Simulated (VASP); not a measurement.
# CaNiN (P4_2/mmc) in VASP: a series of runs

The runs below take CaNiN through single point, with PBEsol.

All numbers are computed with VASP 6.6.1; they aren't measurements. Logs are shortened: lines on timing, memory, paths and dates and some standing lists are left out, and cuts for length are marked.

### Step 1. The cell of the first run

The structure is tetragonal, space group P4_2/mmc (No. 131). The conventional cell has a = 3.490 Å, b = 3.490 Å, c = 6.830 Å, α = 90.00°, β = 90.00°, γ = 90.00°. Ca (site symmetry -4m2) has 4 N at 2.44 Å and 8 Ni at 3.00 Å within 3.2 Å. Within 2.3 Å of Ni (site symmetry mmm) lie 2 N at 1.75 Å. N (site symmetry mmm) has 2 Ni at 1.75 Å within 2.3 Å.

### Step 2. Single point, PBEsol (volume scaled by 0.97, then relaxed in part)

Input file INCAR:

```
ALGO = Normal
EDIFF = 1E-7
ENCUT = 520
GGA = PS
ISIF = 2
ISMEAR = 0
LASPH = True
LCHARG = False
LREAL = False
LWAVE = False
NBANDS = 34
NELM = 80
PREC = Accurate
SIGMA = 0.1
```

Input file KPOINTS:

```
k-points
0
Gamma
  10 10 6
```

Input file POSCAR:

```
CaNiN
1.0
    3.4904899467      0.0000000000      0.0000000000
    0.0000000000      3.4904899467      0.0000000000
    0.0000000000      0.0000000000      6.8295858212
Ca Ni N
2 2 2
Direct
    0.0000000000      0.0000000000      0.2500000000
    0.0000000000      0.0000000000      0.7500000000
    0.5000000000      0.5000000000      0.0000000000
    0.5000000000      0.5000000000      0.5000000000
    0.0000000000      0.5000000000      0.0000000000
    0.5000000000      0.0000000000      0.5000000000
```

Potentials or basis: VASP PAW PBE potentials, release 64 (Ca_sv, Ni, N).

Started as:

```bash
> cat potpaw_PBE.64/Ca_sv/POTCAR potpaw_PBE.64/Ni/POTCAR potpaw_PBE.64/N/POTCAR > POTCAR
> mpirun -np 1 vasp_std > vasp.out
```

OUTCAR:

```text
EDIFF = 1E-7
   ENCUT = 520
   GGA = PS
   ISIF = 2
   ISMEAR = 0
   LASPH = True
   LREAL = False
   NELM = 80
   PREC = Accurate

 ion  position               nearest neighbor table
   1  0.000  0.000  0.250-   5 2.44   6 2.44   5 2.44   6 2.44   3 3.00   4 3.00   3 3.00   3 3.00
                             4 3.00   4 3.00   3 3.00   4 3.00
   2  0.000  0.000  0.750-   5 2.44   6 2.44   5 2.44   6 2.44   3 3.00   4 3.00   3 3.00   3 3.00
                             4 3.00   4 3.00   3 3.00   4 3.00
   3  0.500  0.500  0.000-   5 1.75   5 1.75   1 3.00   1 3.00   2 3.00   1 3.00   2 3.00   2 3.00
                             1 3.00   2 3.00
   4  0.500  0.500  0.500-   6 1.75   6 1.75   1 3.00   1 3.00   2 3.00   2 3.00   1 3.00   2 3.00
                             1 3.00   2 3.00
   5  0.000  0.500  0.000-   3 1.75   3 1.75   1 2.44   1 2.44   2 2.44   2 2.44
   6  0.500  0.000  0.500-   4 1.75   4 1.75   1 2.44   2 2.44   1 2.44   2 2.44

  LATTYP: Found a simple tetragonal cell.
 ALAT       =     3.4904899467
 C/A-ratio  =     1.9566266987

  Lattice vectors:

 A1 = (   3.4904899467,   0.0000000000,   0.0000000000)
 A2 = (   0.0000000000,   3.4904899467,   0.0000000000)
 A3 = (   0.0000000000,   0.0000000000,   6.8295858212)

Analysis of symmetry for initial positions (statically):
=====================================================================
 Subroutine PRICEL returns:
 Original cell was already a primitive cell.

 Routine SETGRP: Setting up the symmetry group for a
 simple tetragonal supercell.

 Subroutine GETGRP returns: Found 16 space group operations
 (whereof  8 operations were pure point group operations)
 out of a pool of 16 trial point group operations.

The static configuration has the point symmetry D_2h.
 The point group associated with its full space group is D_4h.

Analysis of symmetry for dynamics (positions and initial velocities):
=====================================================================
 Subroutine PRICEL returns:
 Original cell was already a primitive cell.

 Routine SETGRP: Setting up the symmetry group for a
 simple tetragonal supercell.

 Subroutine GETGRP returns: Found 16 space group operations
 (whereof  8 operations were pure point group operations)
 out of a pool of 16 trial point group operations.

The dynamic configuration has the point symmetry D_2h.
 The point group associated with its full space group is D_4h.

 Subroutine INISYM returns: Found 16 space group operations
 (whereof  8 operations are pure point group operations),
 and found     1 'primitive' translations

----------------------------------------------------------------------------------------

                                     Primitive cell

  volume of cell :      83.2084

  direct lattice vectors                    reciprocal lattice vectors
     3.490489947  0.000000000  0.000000000     0.286492732  0.000000000  0.000000000
     0.000000000  3.490489947  0.000000000     0.000000000  0.286492732  0.000000000
     0.000000000  0.000000000  6.829585821     0.000000000  0.000000000  0.146421764

  length of vectors
     3.490489947  3.490489947  6.829585821     0.286492732  0.286492732  0.146421764

  position of ions in fractional coordinates (direct lattice)
     0.000000000  0.000000000  0.250000000
     0.000000000  0.000000000  0.750000000
     0.500000000  0.500000000  0.000000000
     0.500000000  0.500000000  0.500000000
     0.000000000  0.500000000  0.000000000
     0.500000000  0.000000000  0.500000000

  ion indices of the primitive-cell ions
   primitive index   ion index
                 1           1
                 2           2
                 3           3
                 4           4
                 5           5
                 6           6

----------------------------------------------------------------------------------------

 KPOINTS: k-points

Automatic generation of k-mesh.
 Grid dimensions read from file:
 generate k-points for:   10   10    6

 Generating k-lattice:

  Cartesian coordinates                     Fractional coordinates (reciprocal lattice)
     0.028649273  0.000000000  0.000000000     0.100000000  0.000000000  0.000000000
     0.000000000  0.028649273  0.000000000     0.000000000  0.100000000  0.000000000
     0.000000000  0.000000000  0.024403627     0.000000000  0.000000000  0.166666667

  Length of vectors
     0.028649273  0.028649273  0.024403627

  Shift w.r.t. Gamma in fractional coordinates (k-lattice)
     0.000000000  0.000000000  0.000000000

 Subroutine IBZKPT returns following result:
 ===========================================

 Found     84 irreducible k-points:

 Following reciprocal coordinates:
            Coordinates               Weight
  0.000000  0.000000  0.000000      1.000000
  0.100000  0.000000  0.000000      4.000000
  0.200000  0.000000  0.000000      4.000000
  0.300000  0.000000  0.000000      4.000000
  0.400000  0.000000  0.000000      4.000000
  0.500000  0.000000  0.000000      2.000000
[... 16 lines left out ...]
  0.100000  0.000000  0.166667      8.000000
  0.200000  0.000000  0.166667      8.000000
 [... further k-points ...]
   k-points           NKPTS =     84   k-points in BZ     NKDIM =     84   number of bands    NBANDS=     34
   number of dos      NEDOS =    301   number of ions     NIONS =      6
   total plane-waves  NPLWV =  42336
   dimension x,y,z NGX =    28 NGY =   28 NGZ =   54
   dimension x,y,z NGXF=    56 NGYF=   56 NGZF=  108
   ions per type =               2   2   2
   NGX,Y,Z   is equivalent  to a cutoff of  13.34, 13.34, 13.14 a.u.
   NGXF,Y,Z  is equivalent  to a cutoff of  26.67, 26.67, 26.29 a.u.
 SYSTEM =  unknown system
   PREC   = accura    normal or accurate (medium, high low for compatibility)
   ISTART =      0    job   : 0-new  1-cont  2-samecut
   ICHARG =      2    charge: 1-file 2-atom 10-const
   ISPIN  =      1    spin polarized calculation?
   LNONCOLLINEAR =      F non collinear calculations
   LSORBIT =      F    spin-orbit coupling
   LASPH  =      T    aspherical Exc in radial PAW
   ENCUT  =  520.0 eV  38.22 Ry    6.18 a.u.   6.49  6.49 12.70*2*pi/ulx,y,z
   NELM   =     80;   NELMIN=  2; NELMDL= -5     # of ELM steps
   EDIFF  = 0.1E-06   stopping-criterion for ELM
   LREAL  =      F    real-space projection
   EDIFFG = 0.1E-05   stopping-criterion for IOM
   NSW    =      0    number of steps for IOM
   IBRION =     -1    ionic relax: 0-MD 1-quasi-New 2-CG
   NFREE  =      0    steps in history (QN), initial steepest desc. (CG)
   ISIF   =      2    stress and relaxation
   ISYM   =      2    0-nonsym 1-usesym 2-fastsym
   POTIM  = 0.5000    time-step for ionic-motion
   TEBEG  =    0.0;   TEEND  =   0.0 temperature during run
   PSTRESS=    0.0 pullay stress
   NELECT =      50.0000    total number of electrons
   NUPDOWN=      -1.0000    fix difference up-down
   EMIN   =  10.00;   EMAX   =-10.00  energy-range for DOS
   EFERMI =   0.00;   METHOD = LEGACY
   ISMEAR =     0;   SIGMA  =   0.10  broadening in eV -4-tet -1-fermi 0-gaus
   EFERMI_NEDOS =   21; number of points for ismear=-14 and -15
   IALGO  =     38    algorithm
   IMIX   =      4    mixing-type and parameters
     AMIX     =   0.40;   BMIX     =  1.00
     AMIX_MAG =   1.60;   BMIX_MAG =  1.00
  volume/ion in A,a.u.               =      13.87        93.59
  Fermi-wavevector in a.u.,A,eV,Ry     =   1.381473  2.610606 25.966284  1.908468
  Thomas-Fermi vector in A             =   2.506254
   LORBIT       =      0    0 simple, 1 ext, 2 COOP (PROOUT), +10 PAW based schemes
   GGA     = PS    functional components
   LHFCALC =     F    Hartree Fock is set to
   AEXX    =    0.0000 exact exchange contribution
   IVDW    =     0    specifies the selected vdW correction
   LEPSILON=     F    determine dielectric tensor
   LRPA    =     F    only Hartree local field effects (RPA)
 non-spin polarized calculation
 Gauss-broadening in eV      SIGMA  =   0.10
  energy-cutoff  :      520.00
  volume of cell :       83.21
 maximum number of plane-waves:      2273
 NGX is ok and might be reduce to    28
   NGX = 13   NGY = 13   NGZ = 25

 number of electron      49.9999992 magnetization

 Free energy of the ion-electron system (eV)
  ---------------------------------------------------
  ext. energy  EPLUGINS =         0.00000000
  ---------------------------------------------------
  free energy    TOTEN  =       -38.17676842 eV

  energy without entropy =      -38.16619990  energy(sigma->0) =      -38.17148416

 E-fermi :   5.5294     XC(G=0): -11.1674

 val. band max:        5.5203763042   @ k =   0.4000   0.0000   0.0000
 cond. band min:       5.5365576716   @ k =   0.4000   0.1000   0.0000
 fundamental gap:      0.0161813674
 Fermi energy:         5.5294190089

 k-point     1 :       0.0000    0.0000    0.0000
  band No.  band energies     occupation
      1     -34.1037      2.00000
      2     -34.0684      2.00000
      3     -15.6847      2.00000
      4     -15.1913      2.00000
      5     -15.1913      2.00000
      6     -15.1424      2.00000
[... 26 lines left out ...]
     33      11.4744      0.00000
     34      11.5582      0.00000

 k-point     2 :       0.1000    0.0000    0.0000
  band No.  band energies     occupation
      1     -34.1012      2.00000
      2     -34.0661      2.00000
      3     -15.6718      2.00000
      4     -15.2304      2.00000
      5     -15.1888      2.00000
      6     -15.1721      2.00000
[... 26 lines left out ...]
     33      11.4650      0.00000
     34      11.5783      0.00000

 k-point     3 :       0.2000    0.0000    0.0000
  band No.  band energies     occupation
      1     -34.0946      2.00000
      2     -34.0602      2.00000
      3     -15.6382      2.00000
      4     -15.3301      2.00000
      5     -15.2467      2.00000
      6     -15.1824      2.00000
[... 26 lines left out ...]
     33      11.1760      0.00000
     34      11.4853      0.00000

 k-point     4 :       0.3000    0.0000    0.0000
  band No.  band energies     occupation
      1     -34.0864      2.00000
      2     -34.0528      2.00000
      3     -15.5982      2.00000
      4     -15.4467      2.00000
      5     -15.3368      2.00000
      6     -15.1744      2.00000
[... 26 lines left out ...]
     33      10.8955      0.00000
     34      11.3885      0.00000

 k-point     5 :       0.4000    0.0000    0.0000
  band No.  band energies     occupation
      1     -34.0797      2.00000
      2     -34.0468      2.00000
      3     -15.5825      2.00000
      4     -15.5207      2.00000
      5     -15.4084      2.00000
      6     -15.1680      2.00000
[... 621 lines left out ...]
 k-point    22 :       0.0000    0.0000    0.1667
  band No.  band energies     occupation
      1     -34.1013      2.00000
      2     -34.0708      2.00000
      3     -15.6501      2.00000
      4     -15.1884      2.00000
      5     -15.1884      2.00000
      6     -15.1606      2.00000
[... 26 lines left out ...]
     33      11.3426      0.00000
     34      11.5582      0.00000

 k-point    23 :       0.1000    0.0000    0.1667
  band No.  band energies     occupation
      1     -34.0988      2.00000
      2     -34.0685      2.00000
      3     -15.6380      2.00000
      4     -15.2288      2.00000
      5     -15.1859      2.00000
      6     -15.1771      2.00000
[... 26 lines left out ...]
     33      11.3849      0.00000
     34      11.4735      0.00000

 k-point    24 :       0.2000    0.0000    0.1667
  band No.  band energies     occupation
      1     -34.0923      2.00000
      2     -34.0625      2.00000
      3     -15.6065      2.00000
      4     -15.3270      2.00000
      5     -15.2514      2.00000
      6     -15.1795      2.00000
[... 26 lines left out ...]
     33      11.1934      0.00000
     34      11.3095      0.00000

 [... further k-points ...]
[... 5 lines left out ...]
  --------------------------------------------------------------------------------------
  -------------------------------------------------------------------------------------
  Total        2.1015110      2.1015110      1.9825778      0.0000000      0.0000000      0.0000000
  in kB       40.4645850     40.4645850     38.1745280      0.0000000      0.0000000      0.0000000
  external PRESSURE =      39.7012327 kB  Pullay stress =       0.0000000 kB

 VOLUME and BASIS-vectors are now :
 -----------------------------------------------------------------------------
  energy-cutoff  :      520.00
  volume of cell :       83.21
      direct lattice vectors                 reciprocal lattice vectors
     3.490489947  0.000000000  0.000000000     0.286492732  0.000000000  0.000000000
     0.000000000  3.490489947  0.000000000     0.000000000  0.286492732  0.000000000
     0.000000000  0.000000000  6.829585821     0.000000000  0.000000000  0.146421764

 POSITION                                       TOTAL-FORCE (eV/Angst)
 -----------------------------------------------------------------------------------
      0.00000      0.00000      1.70740         0.000000      0.000000     -0.000000
      0.00000      0.00000      5.12219        -0.000000     -0.000000      0.000000
      1.74524      1.74524      0.00000         0.000000      0.000000      0.000000
      1.74524      1.74524      3.41479         0.000000      0.000000      0.000000
      0.00000      1.74524      0.00000         0.000000      0.000000      0.000000
      1.74524      0.00000      3.41479         0.000000      0.000000      0.000000
 -----------------------------------------------------------------------------------
    total drift:                                0.000000      0.000000      0.000000

  FREE ENERGIE OF THE ION-ELECTRON SYSTEM (eV)
  ---------------------------------------------------
  free  energy   TOTEN  =       -38.1767684165 eV

  energy  without entropy=      -38.1661998958  energy(sigma->0) =      -38.17148416
```

Run time: 4.6 min. Hardware: 1 thread of Intel Xeon 6975P-C, shared host; peak memory 0.35 GiB.

Results:

```yaml
Free_energy: -38.1768 eV
Pressure: 4.0 GPa
Band_gap_on_the_k_mesh: zero (band 25 reaches 6.00 eV, above the bottom of band 26 at 3.93 eV)
```

Caveat: the PAW data sets were made with another functional, which shifts forces and pressure a little; the run has no spin polarisation. Spin polarisation is off, so any magnetic state and its effect on volume and gap are missing.

[end of part 1 of 2]
